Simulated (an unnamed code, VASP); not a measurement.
# YHSe: VASP beside the unnamed code

One calculation is typed for both programs; each brings its own data sets. How far apart do they land? The cell is taken from a series of runs on this material, whose earlier steps may have relaxed, scaled, displaced or heated it; both programs get it as it stands.

Calculated with the unnamed code; plane waves, with VASP 6.6.1 beside it; LDA.

### 1. Starting point

The structure is hexagonal, space group P-6m2 (No. 187). The conventional cell has a = 3.745 Å, b = 3.745 Å, c = 3.795 Å, α = 90.00°, β = 90.00°, γ = 120.00°. Y has 3 H at 2.16 Å and 6 Se at 2.88 Å nearest. H has 3 Y at 2.16 Å nearest. Se has 6 Y at 2.88 Å and 6 H at 2.88 Å nearest. Farther neighbours and most contacts between anions are not listed.

### 2. The unnamed code: zone-centre phonons, LDA

The unnamed code runs on its PAW soft_1 files.

Second derivatives magnify differences that forces hide, and they need a tight electronic threshold.

input.yaml reads:

```yaml
crystal:
  lattice:
    - [3.7447429023, 2.815e-07, 0.0]
    - [-1.8723716949, 3.2430423433, 0.0]
    - [0.0, 0.0, 3.7952968065]
  atoms:
    - { symbol: "Y", position: [0.0, 0.0, 0.0] }
    - { symbol: H, position: [0.3333333333, 0.6666666667, 0.0] }
    - { symbol: Se, position: [0.6666666667, 0.3333333333, 0.5] }
kpoints:
  mp_grid: { grid: [9, 9, 8] }
hamiltonian:
  xc: lda
  pseudopotentials: { kind: paw, paw: { folder: soft_1 }, xc_functional: pbe }
scf:
  occupations: { method: fixed }
output:
  eigenvalues: true
phonons:
  method: dfpt
  qmesh: [3, 3, 2]
  temperatures: { t_max: 1000, t_step: 50 }
  qpath:
    path:
      - [[0.0, 0.0, 0.0], [0.5, 0.0, 0.0], [0.33333333, 0.33333333, 0.0], [0.0, 0.0, 0.0], [0.0, 0.0, 0.5], [0.5, 0.0, 0.5], [0.33333333, 0.33333333, 0.5], [0.0, 0.0, 0.5]]
      - [[0.5, 0.0, 0.5], [0.5, 0.0, 0.0]]
      - [[0.33333333, 0.33333333, 0.5], [0.33333333, 0.33333333, 0.0]]
    npoints: 10
```

Command:

```bash
$ dft run input.yaml --threads 4 --pin off --max-ram 10240MiB --backend cpu --events-out ev --progress --plain --runs-dir out
```

Numbers of over 12 decimals in the logs are rounded to 6 here.

Log:

```text
Warning: phonons: the dynamical matrix that this run interpolates holds no multipole term above the dipole-dipole one, and a site of this crystal is no centre of inversion, so its interpolated transverse optical and acoustic branches and sound speeds can stay off near Gamma, and the density of states and the thermodynamics with them. What a run solves at a wave vector of phonons.qpoints, Gamma apart, where the deck admits one, is free of this, and under fd what a larger phonons.supercell samples
Engine: dft, aarch64-unknown-linux-gnu
Pseudopotentials: kind: paw
Pseudopotential: Y, paw, valence charge 11, recommended cutoff 420 eV (normal), soft_1/Y.paw
Pseudopotential: H, paw, valence charge 1, recommended cutoff 420 eV (normal), soft_1/H.paw
Pseudopotential: Se, paw, valence charge 16, recommended cutoff 420 eV (normal), soft_1/Se.paw
Functional definition: SPW92
  exchange = slater_x
  correlation = pw_c
Crystal: 3 atoms, lattice volume = 46.091 Å³
Basis set: ecut = 420 eV, 901 PW (Γ), exchange–correlation on 54×54×54 points (8 copies of the dense FFT grid, shifted against one another)
Bands: 18, of which v1, the nominal top of the filled ones, is band 14 counted from 1 (13 counted from 0)
Symmetry: 12 space group operations
k-points: 60 of 648 (time reversal used)
Non-local potential: Y, projectors of the file, l = 0: 3, l = 1: 2, l = 2: 2, l = 3: 1
Non-local potential: H, projectors of the file, l = 0: 2, l = 1: 1
Non-local potential: Se, projectors of the file, l = 0: 2, l = 1: 2, l = 2: 3, l = 3: 1
PAW form: soft (Blöchl's): semilocal exchange-correlation on the pseudo side does not see the compensation charge
PAW frozen core: Y, regenerated for the run's functional, and the local potential with it (the file was generated under x = pbe(κ = 0.804, μ = 0.219515), c = pbe(β = 0.066725))
PAW frozen core: Se, regenerated for the run's functional, and the local potential with it (the file was generated under x = pbe(κ = 0.804, μ = 0.219515), c = pbe(β = 0.066725))
PAW one-centre angular grid: Y, 590 points (default); XC on 64 Gauss nodes
PAW one-centre angular grid: H, 110 points (default); XC on 64 Gauss nodes
PAW one-centre angular grid: Se, 590 points (default); XC on 64 Gauss nodes
Initial density: superposition of atomic densities (chi_scale 0.1, normalization cell, long waves kept (reshape's long-wave potential 0.00 eV rms))
Initial wavefunctions: pseudopotential atomic-orbital guess
Functional: x = slater, c = lda
SCF iter   1: F=—  HF=-9150.565629 eV  |F-HF|=—  |Δ(HF+E_count)|=         —  Δρ=6.91e-2  dr2=3.90e0  ethr=3.10e-3  ⟨swp⟩=4.1  Hψ=4333  notcnv=0  defer=59
preconditioner: auto → none  [insulator: Δε(μ)=1.305 eV  Ē_g=8.300 eV  n_scr=8 (ndim 8)  ℏωp=17.3 eV  f_vac=0.000  ε∞_Penn≈5.3]
SCF iter   2: F=—  HF=-9149.354900 eV  |F-HF|=—  |Δ(HF+E_count)|=    1.21e0  Δρ=2.99e-2  dr2=4.99e-1  ethr=3.10e-3  ⟨swp⟩=4.0  Hψ=2933  notcnv=0  defer=108
SCF iter   3: F=—  HF=-9149.175777 eV  |F-HF|=—  |Δ(HF+E_count)|=   1.79e-1  Δρ=1.20e-2  dr2=3.62e-2  ethr=1.78e-3  ⟨swp⟩=2.7  Hψ=2343  notcnv=0  defer=99
SCF iter   4: F=—  HF=-9149.163751 eV  |F-HF|=—  |Δ(HF+E_count)|=   1.20e-2  Δρ=2.14e-3  dr2=1.13e-3  ethr=1.29e-4  ⟨swp⟩=2.1  Hψ=1538  notcnv=0  defer=106
SCF iter   5: F=—  HF=-9149.163605 eV  |F-HF|=—  |Δ(HF+E_count)|=   1.46e-4  Δρ=3.10e-4  dr2=2.10e-5  ethr=4.05e-6  ⟨swp⟩=2.0  Hψ=2045  notcnv=0  defer=116
SCF iter   6: F=—  HF=-9149.163615 eV  |F-HF|=—  |Δ(HF+E_count)|=   9.56e-6  Δρ=8.38e-5  dr2=1.82e-6  ethr=7.49e-8  ⟨swp⟩=2.0  Hψ=2038  notcnv=0  defer=107
SCF iter   7: F=—  HF=-9149.163617 eV  |F-HF|=—  |Δ(HF+E_count)|=   2.11e-6  Δρ=1.51e-5  dr2=5.67e-8  ethr=6.50e-9  ⟨swp⟩=2.0  Hψ=1406  notcnv=0  defer=1
SCF iter   8: F=—  HF=-9149.163617 eV  |F-HF|=—  |Δ(HF+E_count)|=   5.51e-9  Δρ=2.38e-6  dr2=4.03e-9  ethr=2.02e-10  ⟨swp⟩=2.0  Hψ=1906  notcnv=0  defer=1
SCF iter   9: F=—  HF=-9149.163617 eV  |F-HF|=—  |Δ(HF+E_count)|=   1.70e-9  Δρ=2.08e-7  dr2=2.43e-11  ethr=1.44e-11  ⟨swp⟩=2.0  Hψ=1920  notcnv=0  defer=1
SCF iter  10: F=-9149.163617 eV  HF=-9149.163617 eV  |F-HF|=0.00e0  |Δ(HF+E_count)|=  7.28e-12  Δρ=3.92e-8  dr2=4.62e-13  ethr=1.00e-12  ⟨swp⟩=7.0  Hψ=5562  notcnv=0
SCF 1 converged in 10 iterations: F = -9149.163617 eV  dr2 = 4.62e-13
  greatest PAW one-centre occupation: 1.000 electrons in one spin orbital (limit 2), on the Se atom at site 2 (counted from 0), in its partial waves of l = 2
k-points: 185 of 648 (irreducible under 2 space group operations, time reversal used)
Initial density: read from a saved state, or passed on in memory by an earlier SCF of this step, an earlier step, the calling program or the single point that the run made first
iter 1 solved again at ethr=6.25e-8 eV; its pass at ethr=3.10e-3 eV (dr2=1.75e-5 eV) is discarded
[...]
SCF iter   3: F=-9149.163617 eV  HF=-9149.163617 eV  |F-HF|=2.00e-11  |Δ(HF+E_count)|=  5.28e-11  Δρ=2.37e-7  dr2=2.49e-11  ethr=1.00e-12  ⟨swp⟩=4.4  Hψ=12922  notcnv=0
SCF 2 converged in 3 iterations: F = -9149.163617 eV  dr2 = 2.49e-11
NSCF: frozen V_eff on 4 k-points
DFPT response loops at Γ: preconditioner auto → none (the input reference at scf.mixing.eps_inf says where Resta's filter doesn't serve); β = 0.50; Broyden in place of MSR1
[...]
E sigma→0 (E₀):  -9149.163617 eV
Fermi energy:    11.205829 eV
--- Per-component energies (eV) ---
  E_band       = -423.997063
  E_kinetic    = 446.882002
  E_local      = -3009.540679  (includes V_loc(G=0)·N_el)
  E_nonlocal   = -320.595027
  E_hartree    = 1503.835645
  E_xc         = -274.627525
  E_vxc        = -312.374486  (∫ρ·V_xc dr)
  E_paw        = -4760.844031  (= ΣΔE_a)
  E_vpaw       = -236.038961  (= ΣTr[D̂ρ^β])
  E_aug_tail   = -0.001204  (compensation charges beyond the density's cutoff)
  E_ewald      = -2736.819743
  E_core_change = 2.546945  (= ΣΔE_core)
  E_smearing   = -0.000000  (= −TS)
  E_closure    = 0.000000  (closes the sum)
  Σ components = -9149.163617   (vs F -9149.163617, Δ=0.00e0)
--- Band table (eV; the first three rows and the last of 60) ---
  k-point 0: bands = [... 10 lower, 7.4870, 9.4452, 9.4452, 9.5010, 12.5154, 15.1977, 15.1977, 15.3585]
  k-point 1: bands = [... 10 lower, 6.8706, 9.5122, 9.5122, 9.9351, 12.7943, 14.2342, 14.2342, 16.0723]
  k-point 2: bands = [... 10 lower, 5.7940, 9.6794, 9.6794, 10.5779, 13.4246, 13.4246, 13.6318, 15.9197]
  k-point 59: bands = [... 10 lower, 6.7967, 7.3637, 8.0469, 8.6069, 15.3657, 15.8195, 16.7220, 17.3730]
--- Phonons (Γ-DFPT): 6 representative perturbations + reference (Σ response iterations 20) ---
  ASR residual: 3.636e-5 → 0.000e0 eV/Å²; symmetrization residual: 1.389e-5 eV/Å²
  ASR residual per site (eV/Å²): 2.03e-5 1.62e-5 3.64e-5
  Γ frequencies (cm⁻¹): 0.00 0.00 0.00 201.65 201.65 223.22 705.21 1164.59 1164.59
  Unit cell's response to a homogeneous field: 3 representative field directions (Σ response iterations 15)
  ε∞ (high-frequency dielectric tensor):
        9.369607    -0.000000     0.000000
       -0.000000     9.369607     0.000000
        0.000000     0.000000     9.206818
  ε⁰ (static dielectric tensor): not given — the deck does not say what the cell's rigid motions are, and on a molecule in a box or a wire the rigid rotations would enter the sum over the modes at Γ. For a crystal or a slab, whose only rigid motions are the translations, set phonons.rigid_motions: translations.
  Born effective charges Z* (e; rows j = field, columns β = displacement):
    site 0:
         2.98287   -0.00000    0.00000
        -0.00000    2.98287    0.00000
         0.00000    0.00000    3.04166
    site 1:
        -1.32217    0.00000    0.00000
         0.00000   -1.32217    0.00000
         0.00000    0.00000   -0.58307
    site 2:
        -1.66071    0.00000    0.00000
         0.00000   -1.66071    0.00000
         0.00000    0.00000   -2.45859
  Z* charge neutrality: 1.158e-3 e pre-enforcement
  solved inside a basis spanned on the 9×9×8 k-mesh, on 12×12×10 k-points transformed towards the longest dipole: ε∞ is read to err by 3.3e-2, Z* by 1.8e-2 e; Z* is corrected for what the basis lacks
  optical modes at Γ without the LO–TO term, one row a degenerate level:
      ω (cm⁻¹)  modes    IR ((D/Å)²/amu)
        201.65      2             3.9688
        223.22      1             4.4291
        705.21      1             7.5188
       1164.59      2            82.2813
  optical modes at Γ + LO–TO along q̂ = [1.0000, 0.0000, 0.0000]:
      ω (cm⁻¹)  modes    IR ((D/Å)²/amu)
        201.65      1             1.9844
        221.69      1             1.4851
        223.22      1             4.4291
        705.21      1             7.5188
       1164.59      1            41.1406
       1249.31      1            41.6400
  optical modes at Γ + LO–TO along q̂ = [0.0000, 1.0000, 0.0000]:
      ω (cm⁻¹)  modes    IR ((D/Å)²/amu)
        201.65      1             1.9844
        221.69      1             1.4851
        223.22      1             4.4291
        705.21      1             7.5188
       1164.59      1            41.1406
       1249.31      1            41.6400
  optical modes at Γ + LO–TO along q̂ = [0.0000, 0.0000, 1.0000]:
      ω (cm⁻¹)  modes    IR ((D/Å)²/amu)
        201.65      2             3.9688
        265.10      1             3.7237
        732.75      1             8.2241
       1164.59      2            82.2813
--- Phonons (arbitrary-q DFPT): 6 irreducible q on the 3×3×2 mesh ---
  q = [0.0000, 0.0000, 0.0000] (star 1, of the zone-centre solve; hermiticity 1.45e-6, symmetrization 7.27e-7): -0.00 -0.00 0.00 201.65 201.65 223.22 705.21 1164.59 1164.59
  q = [0.0000, 0.0000, -0.5000] (star 1, 6 solved perturbations in 555 linear systems a pass and spin channel, the states on 125 of 648 k-point pairs; hermiticity 8.17e-6, symmetrization 4.09e-6): 139.08 139.08 146.05 146.05 202.39 221.70 732.07 1190.14 1190.14
  q = [0.0000, 0.3333, 0.0000] (star 6, 9 solved perturbations on 225 of 648 k-point pairs; hermiticity 1.89e-5, symmetrization 1.27e-6): 101.52 115.40 159.50 192.59 203.61 230.07 713.65 1167.29 1242.57
  q = [0.0000, 0.3333, -0.5000] (star 6, 9 solved perturbations on 225 of 648 k-point pairs; hermiticity 2.36e-5, symmetrization 1.66e-6): 137.56 157.28 158.25 160.87 214.88 216.98 715.84 1180.03 1206.51
  q = [0.3333, 0.3333, 0.0000] (star 2, 6 solved perturbations in 960 linear systems a pass and spin channel, the states on 225 of 648 k-point pairs; hermiticity 1.12e-5, symmetrization 5.60e-6): 151.37 163.44 171.43 175.67 211.60 215.39 723.06 1180.47 1202.07
  q = [0.3333, 0.3333, -0.5000] (star 2, 6 solved perturbations in 960 linear systems a pass and spin channel, the states on 225 of 648 k-point pairs; hermiticity 1.22e-5, symmetrization 6.12e-6): 131.23 153.15 165.12 205.80 206.53 215.48 705.53 1183.03 1206.12
  sum rule: each row above includes the acoustic sum rule's correction from the zone centre's row sums; it moved no ω² by more than (2.09 cm⁻¹)²
  mesh force constants: q→R imaginary residual 0.00e0; ASR residual 3.636e-5 → 0.000e0 eV/Å²; symmetrization residual 1.243e-14 eV/Å²
  interpolated dispersion: 94 rows × 9 modes
  density of states and harmonic sums: on the 21×21×16 q-mesh, interpolated from the force constants of a 3×3×2 supercell (with the dipole–dipole term)
  largest difference from the sums on the solved wave vectors: F 3.55e-2 eV, S 4.99e-5 and C_V 1.43e-5 eV/K
  zero-point energy: 0.256146 eV/cell   skipped modes (ω ≤ 0): 3   left out of the sums: 4.72e-5 of the cell's modes: C_V's classical limit lies that fraction below 3 k_B per atom; for a crystal, a wire or a layer, F and S can be off by more, and a phonons.interpolated_qmesh denser along its periods is the remedy for the sampling
[key lines of the parts left out:]
SCF converged after 10 iterations
Free energy (F): -9149.163617 eV
```

It took 3 min on 4 threads of Arm Neoverse V1, shared host; peak memory 1.1 GiB.

[end of part 1 of 3]

[Lines on the potential files, build, host, timing and source positions are cut from VASP's logs without a mark.]

[Logs are printed without paths, hosts, clocks, repeated set-up lines and the standing remarks that a program may print on its own settings, such as how far it seeks lower states.]

[Hosts, paths, dates, database ids (printed as entryN), source tags and the programs' standing remarks are cut or masked in the printed files.]

[VASP runs that did not converge can be left out without a line of their own.]
